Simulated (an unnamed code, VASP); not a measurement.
## Al2O3: VASP beside the unnamed code

One calculation is typed for both programs; each brings its own data sets. How far apart do they land? Of the first pair: The two relaxations start from unlike cells of this crystal (the structure described is the unnamed code's start), so only their ends are compared.

Main program and level: unnamed code; plane waves, with VASP 6.6.1 beside it; PBEsol.

### 1. Set-up

It takes space group P-6m2 (No. 187, hexagonal). The conventional cell has a = 2.863 Å, b = 2.863 Å, c = 8.520 Å, α = 90.00°, β = 90.00°, γ = 120.00°. Nearest to Al lie 6 O at 1.79 to 2.16 Å. Nearest to O lie 3 Al at 1.79 Å. Nearest to O lie 6 Al at 2.16 Å. Farther neighbours and most contacts between anions are not listed.

Structure file:

```xyz
5
Lattice="2.8626 0.0000 0.0000 -1.4313 2.4791 0.0000 0.0000 0.0000 8.5204" Properties=species:S:1:pos:R:3 pbc="T T T"
Al    0.0000    0.0000    1.3862
Al    0.0000    0.0000    7.1342
O     0.0000    1.6527    2.0651
O     1.4313    0.8264    0.0000
O     0.0000    1.6527    6.4553
```

### 2. VASP: relaxation of cell and atoms, PBEsol, pair 1

The relaxed volume is the usual yardstick between codes: in a stiff, nearly cubic crystal its relative difference is about their pressure difference at one cell divided by the bulk modulus.

Lines of VASP's logs that name or quote its potential files are left out.

INCAR

```
SYSTEM = Al2O3
PREC = Accurate
ENCUT = 600
EDIFF = 1E-07
NELM = 120
ISMEAR = 0
SIGMA = 0.02
LREAL = .FALSE.
ALGO = Normal
GGA = PS
NBANDS = 18
LORBIT = 11
LWAVE = .FALSE.
LCHARG = .FALSE.
ISIF = 3
IBRION = 2
NSW = 80
EDIFFG = -0.005
LASPH = .TRUE.
GGA_COMPAT = .FALSE.
NELMIN = 4
EFERMI = MIDGAP
KPAR = 2
```

POSCAR

```
Al2O3
1.0
    2.8636119580      0.0000000000      0.0000000000
   -1.4318059790      2.4799604336      0.0000000000
    0.0000000000      0.0000000000      7.6973230832
Al O
2 3
Direct
    0.0000000000      0.0000000000      0.1800995469
    0.0000000000      0.0000000000      0.8199004531
    0.3333333333      0.6666666667      0.2679746270
    0.6666666667      0.3333333333      0.0000000000
    0.3333333333      0.6666666667      0.7320253730
```

KPOINTS

```
Automatic mesh
0
Gamma
9 9 4
0 0 0
```

Potentials, in the order of the species: Al and O (PBE family, release 64).

Run with:

```bash
> mpirun -np 2 vasp_std
```

Numbers of over 12 decimals in the logs are rounded to 6 here.

Log:

```text
[banner, memory and clock lines left out]
running    2 mpi-ranks, on    1 nodes
 distrk:  each k-point on    1 cores,    2 groups
 distr:  one band on    1 cores,    1 groups

 POSCAR found type information on POSCAR AlO
 POSCAR found :  2 types and       5 ions
|                                                                             |
|               ----> ADVICE to this user running VASP <----                  |
|                                                                             |
|     You enforced a specific xc type in the INCAR file but a different       |
|     [... a line on the potential file left out ...]
|     I HOPE YOU KNOW WHAT YOU ARE DOING!                                     |
|                                                                             |

 LDA part: xc-table for (Slater+PW92), standard interpolation
 POSCAR, INCAR and KPOINTS ok, starting setup
 FFT: planning ... GRIDC
 FFT: planning ... GRID_SOFT
 FFT: planning ... GRID
 WAVECAR not read
 entering main loop
       N       E                     dE             d eps       ncg     rms          rms(c)
DAV:   1     0.122800695619E+03    0.12280E+03   -0.13760E+04  1296   0.137E+03
DAV:   2    -0.349695805313E+02   -0.15777E+03   -0.15410E+03  1612   0.277E+02
DAV:   3    -0.421564917680E+02   -0.71869E+01   -0.71698E+01  1772   0.642E+01
DAV:   4    -0.422162911455E+02   -0.59799E-01   -0.59783E-01  1726   0.617E+00
DAV:   5    -0.422171792692E+02   -0.88812E-03   -0.88808E-03  1740   0.696E-01    0.121E+01
DAV:   6    -0.382207453381E+02    0.39964E+01   -0.14809E+01  1434   0.282E+01    0.458E+00
DAV:   7    -0.381761274468E+02    0.44618E-01   -0.42151E-01  1646   0.483E+00    0.246E+00
DAV:   8    -0.381441872291E+02    0.31940E-01   -0.59699E-02  1626   0.244E+00    0.726E-01
DAV:   9    -0.381439152025E+02    0.27203E-03   -0.14276E-02  1524   0.118E+00    0.192E-01
DAV:  10    -0.381454017187E+02   -0.14865E-02   -0.32338E-03  1446   0.432E-01    0.147E-01
DAV:  11    -0.381460112137E+02   -0.60949E-03   -0.11791E-03  1486   0.376E-01    0.363E-02
DAV:  12    -0.381460947427E+02   -0.83529E-04   -0.19402E-04  1566   0.118E-01    0.194E-02
DAV:  13    -0.381461161025E+02   -0.21360E-04   -0.11664E-04  1436   0.821E-02    0.132E-02
DAV:  14    -0.381461133478E+02    0.27547E-05   -0.94247E-06  1794   0.321E-02    0.408E-03
DAV:  15    -0.381461140194E+02   -0.67161E-06   -0.22011E-06  1404   0.123E-02    0.141E-03
DAV:  16    -0.381461140273E+02   -0.79024E-08   -0.25949E-07  1470   0.457E-03
   1 F= -.38146114E+02 E0= -.38146114E+02  d E =-.381461E+02
 curvature:   0.00 expect dE= 0.000E+00 dE for cont linesearch  0.000E+00
 trial: gam= 0.00000 g(F)=  0.197E-06 g(S)=  0.172E-04 ort = 0.000E+00 (trialstep = 0.100E+01)
 search vector abs. value=  0.174E-04
 bond charge predicted
       N       E                     dE             d eps       ncg     rms          rms(c)
DAV:   1    -0.381461687492E+02   -0.54730E-04   -0.12698E-03  1408   0.318E-01    0.563E-02
DAV:   2    -0.381461134169E+02    0.55332E-04   -0.20448E-04  1428   0.107E-01    0.103E-02
DAV:   3    -0.381461133162E+02    0.10072E-06   -0.58020E-06  1642   0.183E-02    0.473E-03
DAV:   4    -0.381461126106E+02    0.70564E-06   -0.63514E-07  1652   0.693E-03    0.131E-03
DAV:   5    -0.381461124590E+02    0.15155E-06   -0.86646E-08   794   0.239E-03    0.259E-04
DAV:   6    -0.381461124470E+02    0.12013E-07   -0.95638E-09   754   0.857E-04
   2 F= -.38146112E+02 E0= -.38146112E+02  d E =0.158033E-05
 trial-energy change:    0.000002  1 .order    0.000001   -0.000017    0.000019
 step:   0.4467(harm=  0.4770)  dis= 0.00003  next Energy=   -38.146118 (dE=-0.381E-05)
 bond charge predicted
       N       E                     dE             d eps       ncg     rms          rms(c)
DAV:   1    -0.381461343698E+02   -0.21911E-04   -0.39061E-04  1406   0.176E-01    0.312E-02
DAV:   2    -0.381461184199E+02    0.15950E-04   -0.62749E-05  1424   0.595E-02    0.570E-03
DAV:   3    -0.381461176884E+02    0.73149E-06   -0.17845E-06  1634   0.101E-02    0.262E-03
DAV:   4    -0.381461176388E+02    0.49585E-07   -0.18583E-07  1162   0.384E-03
   3 F= -.38146118E+02 E0= -.38146118E+02  d E =-.361149E-05
 curvature:  -0.24 expect dE=-0.365E-06 dE for cont linesearch -0.299E-08
 trial: gam= 0.11541 g(F)=  0.146E-05 g(S)=  0.783E-07 ort =-0.467E-06 (trialstep = 0.889E+00)
 search vector abs. value=  0.166E-05
 reached required accuracy - stopping structural energy minimisation
```

From OUTCAR (step 2):

```text
ion  position               nearest neighbor table
   1  0.000  0.000  0.180-   3 1.79   3 1.79   3 1.79   4 2.16   4 2.16   4 2.16   2 2.77
   2  0.000  0.000  0.820-   5 1.79   5 1.79   5 1.79   4 2.16   4 2.16   4 2.16   1 2.77
   3  0.333  0.667  0.268-   1 1.79   1 1.79   1 1.79
   4  0.667  0.333  0.000-   1 2.16   2 2.16   1 2.16   2 2.16   1 2.16   2 2.16
   5  0.333  0.667  0.732-   2 1.79   2 1.79   2 1.79

  LATTYP: Found a hexagonal cell.
 ALAT       =     2.8636119580
 C/A-ratio  =     2.6879770011

 Subroutine GETGRP returns: Found 12 space group operations
 (whereof 12 operations were pure point group operations)

The static configuration has the point symmetry D_3h.

 Found     36 irreducible k-points:

   k-points           NKPTS =     36   k-points in BZ     NKDIM =     36   number of bands    NBANDS=     18

   dimension x,y,z NGX =    24 NGY =   24 NGZ =   64
   dimension x,y,z NGXF=    48 NGYF=   48 NGZF=  128

   ENCUT  =  600.0 eV  44.10 Ry    6.64 a.u.   5.72  5.72 15.37*2*pi/ulx,y,z

   NELECT =      24.0000    total number of electrons

 k-points in reciprocal lattice and weights: Automatic mesh
   0.00000000  0.00000000  0.00000000       0.003
   0.11111111  0.00000000  0.00000000       0.019
   0.22222222  0.00000000  0.00000000       0.019
   0.33333333  0.00000000  0.00000000       0.019
   0.44444444  0.00000000  0.00000000       0.019
   0.11111111  0.11111111  0.00000000       0.019
   0.22222222  0.11111111  0.00000000       0.037
   0.33333333  0.11111111  0.00000000       0.037
   0.44444444  0.11111111  0.00000000       0.019
[...]
0.33333333  0.22222222  0.50000000       0.037
   0.33333333  0.33333333  0.50000000       0.006

 average (electrostatic) potential at core
       1 -74.4580       2 -74.4580       3 -69.8907       4 -70.7049       5 -69.8907

 E-fermi :   5.3109

 k-point     1 :       0.0000    0.0000    0.0000
  band No.  band energies     occupation
    ...
      8       1.6460      2.00000
      9       1.6460      2.00000
     10       2.2753      2.00000
     11       2.2753      2.00000
     12       2.7911      2.00000
     13       7.6503      0.00000
     14      10.5119      0.00000
     15      11.2530      0.00000
     16      13.8715      0.00000
     17      16.7040      0.00000
    ...

 k-point     2 :       0.1111    0.0000    0.0000
  band No.  band energies     occupation
    ...
      8       1.1960      2.00000
      9       1.5521      2.00000
     10       1.8248      2.00000
     11       2.2343      2.00000
     12       2.9396      2.00000
     13       8.3717      0.00000
     14      10.9476      0.00000
     15      11.7148      0.00000
     16      13.9572      0.00000
     17      16.1254      0.00000
    ...

 k-point     3 :       0.2222    0.0000    0.0000
  band No.  band energies     occupation
    ...
      8       0.8457      2.00000
      9       1.3250      2.00000
     10       1.7167      2.00000
     11       2.1021      2.00000
     12       2.9245      2.00000
     13       9.6905      0.00000
     14      11.6920      0.00000
     15      12.5139      0.00000
     16      13.9561      0.00000
     17      15.0052      0.00000
    ...

  Total        0.0000945      0.0000945     -0.0028465      0.0000000      0.0000000      0.0000000
  in kB        0.0027677      0.0027677     -0.0834065      0.0000000      0.0000000      0.0000000
  external PRESSURE =      -0.0259570 kB  Pullay stress =       0.0000000 kB

  energy-cutoff  :      600.00
  volume of cell :       54.68
      direct lattice vectors                 reciprocal lattice vectors
     2.863975860  0.000000000  0.000000000     0.349164954  0.201590502  0.000000000
    -1.431987930  2.480275582 -0.000000000     0.000000000  0.403181004  0.000000000
     0.000000000  0.000000000  7.697534070     0.000000000  0.000000000  0.129911734

 POSITION                                       TOTAL-FORCE (eV/Angst)
 -----------------------------------------------------------------------------------
      0.00000      0.00000      1.38629         0.000000     -0.000000      0.001984
      0.00000      0.00000      6.31124         0.000000     -0.000000     -0.001984
     -0.00000      1.65352      2.06275        -0.000000     -0.000000     -0.003343
      1.43199      0.82676      7.69753         0.000000      0.000000      0.000000
     -0.00000      1.65352      5.63479        -0.000000     -0.000000      0.003343
 -----------------------------------------------------------------------------------
    total drift:                                0.000000      0.000013     -0.000000

  FREE ENERGIE OF THE ION-ELECTRON SYSTEM (eV)
  ---------------------------------------------------
  free  energy   TOTEN  =       -38.1461176388 eV

  energy  without entropy=      -38.1461176388  energy(sigma->0) =      -38.14611764

 reached required accuracy - stopping structural energy minimisation

 total charge
# of ion       s       p       d       tot
------------------------------------------
    1        0.331   0.412   0.000   0.743
    2        0.331   0.412   0.000   0.743
    3        1.546   3.634   0.000   5.180
    4        1.545   3.498   0.000   5.043
    5        1.546   3.634   0.000   5.180
--------------------------------------------------
tot          5.298  11.590   0.000  16.888

[... 3 further parts left out ...]
```

CONTCAR:

```
Al2O3
   1.00000000000000
     2.8639758598384071    0.0000000000000000    0.0000000000000000
    -1.4319879299192035    2.4802755817341415   -0.0000000000000000
     0.0000000000000000    0.0000000000000000    7.6975340695483938
  Al              O
     2     3
Direct
     0.0000000000000000    0.0000000000000000    0.1800955978938002
     0.0000000000000000    0.0000000000000000    0.8199044021061997
     0.3333333332999970    0.6666666667000030    0.2679752911229598
     0.6666666667000030    0.3333333332999970    1.0000000000000000
     0.3333333332999970    0.6666666667000030    0.7320247088770402
```

The run keeps the 12 symmetry operations of its start, so it cannot find a distortion of lower symmetry.

(Part 1 of 3 ends here.)

[Lines on the potential files, build, host, timing and source positions are cut from VASP's logs without a mark.]

[Logs are printed without paths, hosts, clocks, repeated set-up lines and the standing remarks that a program may print on its own settings, such as how far it seeks lower states.]

[Hosts, paths, dates, database ids (printed as entryN), source tags and the programs' standing remarks are cut or masked in the printed files.]

[VASP runs that did not converge can be left out without a line of their own.]
